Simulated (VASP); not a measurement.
# TiRh (Pm-3m) in VASP: notebook

TiRh is run at these levels: PBEsol+D3(BJ), LDA; tasks: single point.

Everything below comes from runs of VASP 6.6.1. Logs are shortened: lines on timing, memory, paths and dates and some standing lists are left out, and cuts for length are marked.

## (1) The cell of the first run

The structure is cubic, space group Pm-3m (No. 221). The conventional cell has a = 3.037 Å, b = 3.037 Å, c = 3.037 Å, α = 90.00°, β = 90.00°, γ = 90.00°. Ti (site symmetry m-3m) has 8 Rh at 2.63 Å and 6 Ti at 3.04 Å within 3.5 Å. Within 3.5 Å of Rh (site symmetry m-3m) lie 8 Ti at 2.63 Å and 6 Rh at 3.04 Å.

## (2) Single point, PBEsol+D3(BJ)

INCAR reads:

```
SYSTEM = TiRh
PREC     = Accurate       ! precision mode
ENCUT    = 500            ! plane-wave cutoff, eV
EDIFF    = 1E-6           ! SCF threshold, eV
ISMEAR   = -1             ! smearing method
SIGMA    = 0.1            ! smearing width, eV
LREAL    = .False.        ! projectors in reciprocal space
LASPH    = .True.         ! aspherical terms in the spheres
NELM     = 120            ! most SCF steps
ALGO     = Normal         ! electronic algorithm
ISIF     = 2              ! what is computed and relaxed
LWAVE    = .False.        ! write WAVECAR
LCHARG   = .False.        ! write CHGCAR
GGA      = PS             ! functional
IVDW     = 12             ! dispersion correction
NBANDS   = 20             ! bands
GGA_COMPAT= .False.
```

KPOINTS reads:

```
Automatic mesh
0
Gamma
  10 10 10
  0 0 0
```

POSCAR reads:

```
TiRh
1.0
    3.0367065628      0.0000000000      0.0000000000
    0.0000000000      3.0367065628      0.0000000000
    0.0000000000      0.0000000000      3.0367065628
Ti Rh
1 1
Direct
    0.5000000000      0.5000000000      0.5000000000
    0.0000000000      0.0000000000      0.0000000000
```

Potentials or basis: VASP PAW PBE potentials, release 64 (Ti_sv, Rh_pv).

On the command line:

```console
$ cat potpaw_PBE.64/Ti_sv/POTCAR potpaw_PBE.64/Rh_pv/POTCAR > POTCAR
$ mpirun -np 1 vasp_std > vasp.out
```

OUTCAR:

```text
SYSTEM = TiRh
   PREC = Accurate
   ENCUT = 500
   EDIFF = 1E-6
   ISMEAR = -1
   LREAL = .False.
   LASPH = .True.
   NELM = 120
   ISIF = 2
   GGA = PS
   IVDW = 12
 IVDW          = 12

 ion  position               nearest neighbor table
   1  0.500  0.500  0.500-   2 2.63   2 2.63   2 2.63   2 2.63   2 2.63   2 2.63   2 2.63   2 2.63

   2  0.000  0.000  0.000-   1 2.63   1 2.63   1 2.63   1 2.63   1 2.63   1 2.63   1 2.63   1 2.63

  LATTYP: Found a simple cubic cell.
 ALAT       =     3.0367065628

  Lattice vectors:

 A1 = (   3.0367065628,   0.0000000000,   0.0000000000)
 A2 = (   0.0000000000,   3.0367065628,   0.0000000000)
 A3 = (   0.0000000000,   0.0000000000,   3.0367065628)

Analysis of symmetry for initial positions (statically):
=====================================================================
 Subroutine PRICEL returns:
 Original cell was already a primitive cell.

 Routine SETGRP: Setting up the symmetry group for a
 simple cubic supercell.

 Subroutine GETGRP returns: Found 48 space group operations
 (whereof 48 operations were pure point group operations)
 out of a pool of 48 trial point group operations.

The static configuration has the point symmetry O_h .

Analysis of symmetry for dynamics (positions and initial velocities):
=====================================================================
 Subroutine PRICEL returns:
 Original cell was already a primitive cell.

 Routine SETGRP: Setting up the symmetry group for a
 simple cubic supercell.

 Subroutine GETGRP returns: Found 48 space group operations
 (whereof 48 operations were pure point group operations)
 out of a pool of 48 trial point group operations.

The dynamic configuration has the point symmetry O_h .

 Subroutine INISYM returns: Found 48 space group operations
 (whereof 48 operations are pure point group operations),
 and found     1 'primitive' translations

----------------------------------------------------------------------------------------

                                     Primitive cell

  volume of cell :      28.0033

  direct lattice vectors                    reciprocal lattice vectors
     3.036706563  0.000000000  0.000000000     0.329304126  0.000000000  0.000000000
     0.000000000  3.036706563  0.000000000     0.000000000  0.329304126  0.000000000
     0.000000000  0.000000000  3.036706563     0.000000000  0.000000000  0.329304126

  length of vectors
     3.036706563  3.036706563  3.036706563     0.329304126  0.329304126  0.329304126

  position of ions in fractional coordinates (direct lattice)
     0.500000000  0.500000000  0.500000000
     0.000000000  0.000000000  0.000000000

  ion indices of the primitive-cell ions
   primitive index   ion index
                 1           1
                 2           2

----------------------------------------------------------------------------------------

 KPOINTS: Automatic mesh

Automatic generation of k-mesh.
 Grid dimensions read from file:
 generate k-points for:   10   10   10

 Generating k-lattice:

  Cartesian coordinates                     Fractional coordinates (reciprocal lattice)
     0.032930413  0.000000000  0.000000000     0.100000000  0.000000000  0.000000000
     0.000000000  0.032930413  0.000000000     0.000000000  0.100000000  0.000000000
     0.000000000  0.000000000  0.032930413     0.000000000  0.000000000  0.100000000

  Length of vectors
     0.032930413  0.032930413  0.032930413

  Shift w.r.t. Gamma in fractional coordinates (k-lattice)
     0.000000000  0.000000000  0.000000000

 Subroutine IBZKPT returns following result:
 ===========================================

 Found     56 irreducible k-points:

 Following reciprocal coordinates:
            Coordinates               Weight
  0.000000  0.000000  0.000000      1.000000
  0.100000  0.000000  0.000000      6.000000
  0.200000  0.000000  0.000000      6.000000
  0.300000  0.000000  0.000000      6.000000
  0.400000  0.000000  0.000000      6.000000
  0.500000  0.000000  0.000000      3.000000
[... 16 lines left out ...]
  0.200000  0.100000  0.100000     24.000000
  0.300000  0.100000  0.100000     24.000000
 [... further k-points ...]
   k-points           NKPTS =     56   k-points in BZ     NKDIM =     56   number of bands    NBANDS=     20
   number of dos      NEDOS =    301   number of ions     NIONS =      2
   total plane-waves  NPLWV =  13824
   dimension x,y,z NGX =    24 NGY =   24 NGZ =   24
   dimension x,y,z NGXF=    48 NGYF=   48 NGZF=   48
   ions per type =               1   1
   NGX,Y,Z   is equivalent  to a cutoff of  13.14, 13.14, 13.14 a.u.
   NGXF,Y,Z  is equivalent  to a cutoff of  26.28, 26.28, 26.28 a.u.
 SYSTEM =  TiRh
   PREC   = accura    normal or accurate (medium, high low for compatibility)
   ISTART =      0    job   : 0-new  1-cont  2-samecut
   ICHARG =      2    charge: 1-file 2-atom 10-const
   ISPIN  =      1    spin polarized calculation?
   LNONCOLLINEAR =      F non collinear calculations
   LSORBIT =      F    spin-orbit coupling
   LASPH  =      T    aspherical Exc in radial PAW
   ENCUT  =  500.0 eV  36.75 Ry    6.06 a.u.   5.54  5.54  5.54*2*pi/ulx,y,z
   NELM   =    120;   NELMIN=  2; NELMDL= -5     # of ELM steps
   EDIFF  = 0.1E-05   stopping-criterion for ELM
   LREAL  =      F    real-space projection
   EDIFFG = 0.1E-04   stopping-criterion for IOM
   NSW    =      0    number of steps for IOM
   IBRION =     -1    ionic relax: 0-MD 1-quasi-New 2-CG
   NFREE  =      0    steps in history (QN), initial steepest desc. (CG)
   ISIF   =      2    stress and relaxation
   ISYM   =      2    0-nonsym 1-usesym 2-fastsym
   POTIM  = 0.5000    time-step for ionic-motion
   TEBEG  =    0.0;   TEEND  =   0.0 temperature during run
   PSTRESS=    0.0 pullay stress
   NELECT =      27.0000    total number of electrons
   NUPDOWN=      -1.0000    fix difference up-down
   EMIN   =  10.00;   EMAX   =-10.00  energy-range for DOS
   EFERMI =   0.00;   METHOD = LEGACY
   ISMEAR =    -1;   SIGMA  =   0.10  broadening in eV -4-tet -1-fermi 0-gaus
   EFERMI_NEDOS =   21; number of points for ismear=-14 and -15
   IALGO  =     38    algorithm
   IMIX   =      4    mixing-type and parameters
     AMIX     =   0.40;   BMIX     =  1.00
     AMIX_MAG =   1.60;   BMIX_MAG =  1.00
  volume/ion in A,a.u.               =      14.00        94.49
  Fermi-wavevector in a.u.,A,eV,Ry     =   1.617310  3.056273 35.588643  2.615691
  Thomas-Fermi vector in A             =   2.711755
   LORBIT       =      0    0 simple, 1 ext, 2 COOP (PROOUT), +10 PAW based schemes
   GGA     = PS    functional components
   LHFCALC =     F    Hartree Fock is set to
   AEXX    =    0.0000 exact exchange contribution
   IVDW    =    12    specifies the selected vdW correction
   LEPSILON=     F    determine dielectric tensor
   LRPA    =     F    only Hartree local field effects (RPA)
 non-spin polarized calculation
  energy-cutoff  :      500.00
  volume of cell :       28.00
 maximum number of plane-waves:       739
 NGX is ok and might be reduce to    24
   NGX = 11   NGY = 11   NGZ = 11

 number of electron      27.0000004 magnetization

 Free energy of the ion-electron system (eV)
  ---------------------------------------------------
  ext. energy  EPLUGINS =         0.00000000
  ---------------------------------------------------
  free energy    TOTEN  =       -17.94318098 eV

  energy without entropy =      -17.85844013  energy(sigma->0) =      -17.90081056

 E-fermi :  11.6930     XC(G=0): -13.4081

 val. band max:       11.6757346006   @ k =   0.5000   0.2000   0.1000
 cond. band min:      11.7010160208   @ k =   0.5000   0.2000   0.2000
 fundamental gap:      0.0252814202
 Fermi energy:        11.6929682358

 k-point     1 :       0.0000    0.0000    0.0000
  band No.  band energies     occupation
      1     -45.5613      2.00000
      2     -35.2427      2.00000
      3     -35.2427      2.00000
      4     -35.2427      2.00000
      5     -21.7813      2.00000
      6     -21.7813      2.00000
[... 12 lines left out ...]
     19      20.6742      0.00000
     20      20.6742      0.00000

 k-point     2 :       0.1000    0.0000    0.0000
  band No.  band energies     occupation
      1     -45.5594      2.00000
      2     -35.2524      2.00000
      3     -35.2414      2.00000
      4     -35.2414      2.00000
      5     -21.8082      2.00000
      6     -21.7808      2.00000
[... 12 lines left out ...]
     19      19.9004      0.00000
     20      21.2542      0.00000

 k-point     3 :       0.2000    0.0000    0.0000
  band No.  band energies     occupation
      1     -45.5543      2.00000
      2     -35.2777      2.00000
      3     -35.2381      2.00000
      4     -35.2381      2.00000
      5     -21.8782      2.00000
      6     -21.7798      2.00000
[... 12 lines left out ...]
     19      18.2202      0.00000
     20      22.7019      0.00000

 k-point     4 :       0.3000    0.0000    0.0000
  band No.  band energies     occupation
      1     -45.5480      2.00000
      2     -35.3088      2.00000
      3     -35.2339      2.00000
      4     -35.2339      2.00000
      5     -21.9639      2.00000
      6     -21.7784      2.00000
[... 12 lines left out ...]
     19      16.4957      0.00000
     20      24.6031      0.00000

 k-point     5 :       0.4000    0.0000    0.0000
  band No.  band energies     occupation
      1     -45.5429      2.00000
      2     -35.3338      2.00000
      3     -35.2305      2.00000
      4     -35.2305      2.00000
      5     -22.0324      2.00000
      6     -21.7773      2.00000
[... 12 lines left out ...]
     19      15.3680      0.00000
     20      26.6757      0.00000
[... 353 lines left out ...]
      6     -21.9926      2.00000
[... 12 lines left out ...]
     19      14.6816      0.00000
     20      20.6202      0.00000

 k-point    22 :       0.1000    0.1000    0.1000
  band No.  band energies     occupation
      1     -45.5552      2.00000
      2     -35.2518      2.00000
      3     -35.2518      2.00000
      4     -35.2471      2.00000
      5     -21.8147      2.00000
      6     -21.8017      2.00000
[... 12 lines left out ...]
     19      20.7431      0.00000
     20      20.7431      0.00000

 k-point    23 :       0.2000    0.1000    0.1000
  band No.  band energies     occupation
      1     -45.5497      2.00000
      2     -35.2769      2.00000
      3     -35.2483      2.00000
      4     -35.2461      2.00000
      5     -21.8747      2.00000
      6     -21.8040      2.00000
[... 12 lines left out ...]
     19      19.0291      0.00000
     20      22.0794      0.00000

 k-point    24 :       0.3000    0.1000    0.1000
  band No.  band energies     occupation
      1     -45.5429      2.00000
      2     -35.3089      2.00000
      3     -35.2439      2.00000
      4     -35.2436      2.00000
      5     -21.9562      2.00000
      6     -21.7998      2.00000
[... 12 lines left out ...]
     19      17.1388      0.00000
     20      23.4504      0.00000

 [... further k-points ...]

------------------------ aborting loop because EDIFF is reached ----------------------------------------

 Edisp (eV)   -1.33204

 E8    (eV) :    -0.9159

  FORCE on cell =-STRESS in cart. coord.  units (eV):
  Direction    XX          YY          ZZ          XY          YZ          ZX
  --------------------------------------------------------------------------------------
  -------------------------------------------------------------------------------------
  Total      -0.01587    -0.01587    -0.01587     0.00000     0.00000    -0.00000
  in kB      -0.90788    -0.90788    -0.90788     0.00000     0.00000    -0.00000
  external pressure =       -0.91 kB  Pullay stress =        0.00 kB

 VOLUME and BASIS-vectors are now :
 -----------------------------------------------------------------------------
  energy-cutoff  :      500.00
  volume of cell :       28.00
      direct lattice vectors                 reciprocal lattice vectors
     3.036706563  0.000000000  0.000000000     0.329304126  0.000000000  0.000000000
     0.000000000  3.036706563  0.000000000     0.000000000  0.329304126  0.000000000
     0.000000000  0.000000000  3.036706563     0.000000000  0.000000000  0.329304126

 POSITION                                       TOTAL-FORCE (eV/Angst)
 -----------------------------------------------------------------------------------
      1.51835      1.51835      1.51835         0.000000      0.000000      0.000000
      0.00000      0.00000      0.00000         0.000000      0.000000      0.000000
 -----------------------------------------------------------------------------------
    total drift:                                0.000000      0.000000     -0.000000

  FREE ENERGIE OF THE ION-ELECTRON SYSTEM (eV)
  ---------------------------------------------------
  free  energy   TOTEN  =       -19.2752243367 eV

  energy  without entropy=      -19.1904834865  energy(sigma->0) =      -19.23285391
```

Wall time 13 s (1 thread of Intel Xeon Platinum 8375C at 2.90GHz (Ice Lake), shared host); peak memory 0.17 GiB.

What came out:

- Free energy: -19.2752 eV
- Pressure: -0.1 GPa
- Band gap on the k mesh: zero (an odd number of electrons rules out a gap without spin polarisation)
- Dispersion energy per atom: -0.666 eV

Caveat: the PAW data sets were made with another functional, which shifts forces and pressure a little.

## (3) Single point, LDA

This run uses another cell than the first one, of 14.12 Å³/atom.

INCAR reads:

```
SYSTEM = TiRh
ALGO = Normal ; EDIFF = 1E-6
ENCUT = 500 ; GGA = CA
GGA_COMPAT = .False. ; ISIF = 2
ISMEAR = -1 ; LASPH = .True.
LCHARG = .True. ; LELF = .True.
LREAL = .False. ; LVHAR = .True.
LWAVE = .False. ; NBANDS = 20
NELM = 120 ; PREC = Accurate
SIGMA = 0.1
```

KPOINTS reads:

```
k-points
0
Gamma
  10 10 10
  0 0 0
```

POSCAR reads:

```
TiRh
1.0
    3.0450025272      0.0000000000      0.0000000000
    0.0000000000      3.0450025272      0.0000000000
    0.0000000000      0.0000000000      3.0450025272
Ti Rh
1 1
Direct
    0.5000000000      0.5000000000      0.5000000000
    0.0000000000      0.0000000000      0.0000000000
```

Potentials or basis: VASP PAW LDA potentials, release 64 (Ti_sv, Rh_pv).

On the command line:

```console
$ cat potpaw_LDA.64/Ti_sv/POTCAR potpaw_LDA.64/Rh_pv/POTCAR > POTCAR
$ mpirun -np 1 vasp_std > vasp.out
```

It took 12 s on 1 thread of Intel Xeon Platinum 8375C at 2.90GHz (Ice Lake), shared host; peak memory 0.14 GiB.

The run converged. Its results:

| Item | Value |
| --- | --- |
| Free energy | -18.7413 eV |
| Pressure | 0.4 GPa |
| Band gap on the k mesh | zero (an odd number of electrons rules out a gap without spin polarisation) |

Levels at points of the mesh, in eV from the Fermi level:
```
           k point  band 9  band 10  band 11  band 12  band 13  band 14  band 15  band 16  band 17  band 18
(0.00, 0.00, 0.00)   -5.65    -5.65    -2.54    -2.54    -2.54     0.82     0.82     2.66     2.66     2.66
(0.50, 0.00, 0.00)   -4.30    -3.67    -2.83    -2.83    -1.82    -1.31     0.26     0.26     0.63     1.57
(0.50, 0.50, 0.00)   -5.48    -3.95    -3.95    -0.88    -0.05     0.83     0.83     1.26     2.51     2.95
(0.50, 0.50, 0.50)   -4.29    -4.29    -1.97    -1.97    -1.97    -0.81    -0.81     2.58     2.58     8.58
```
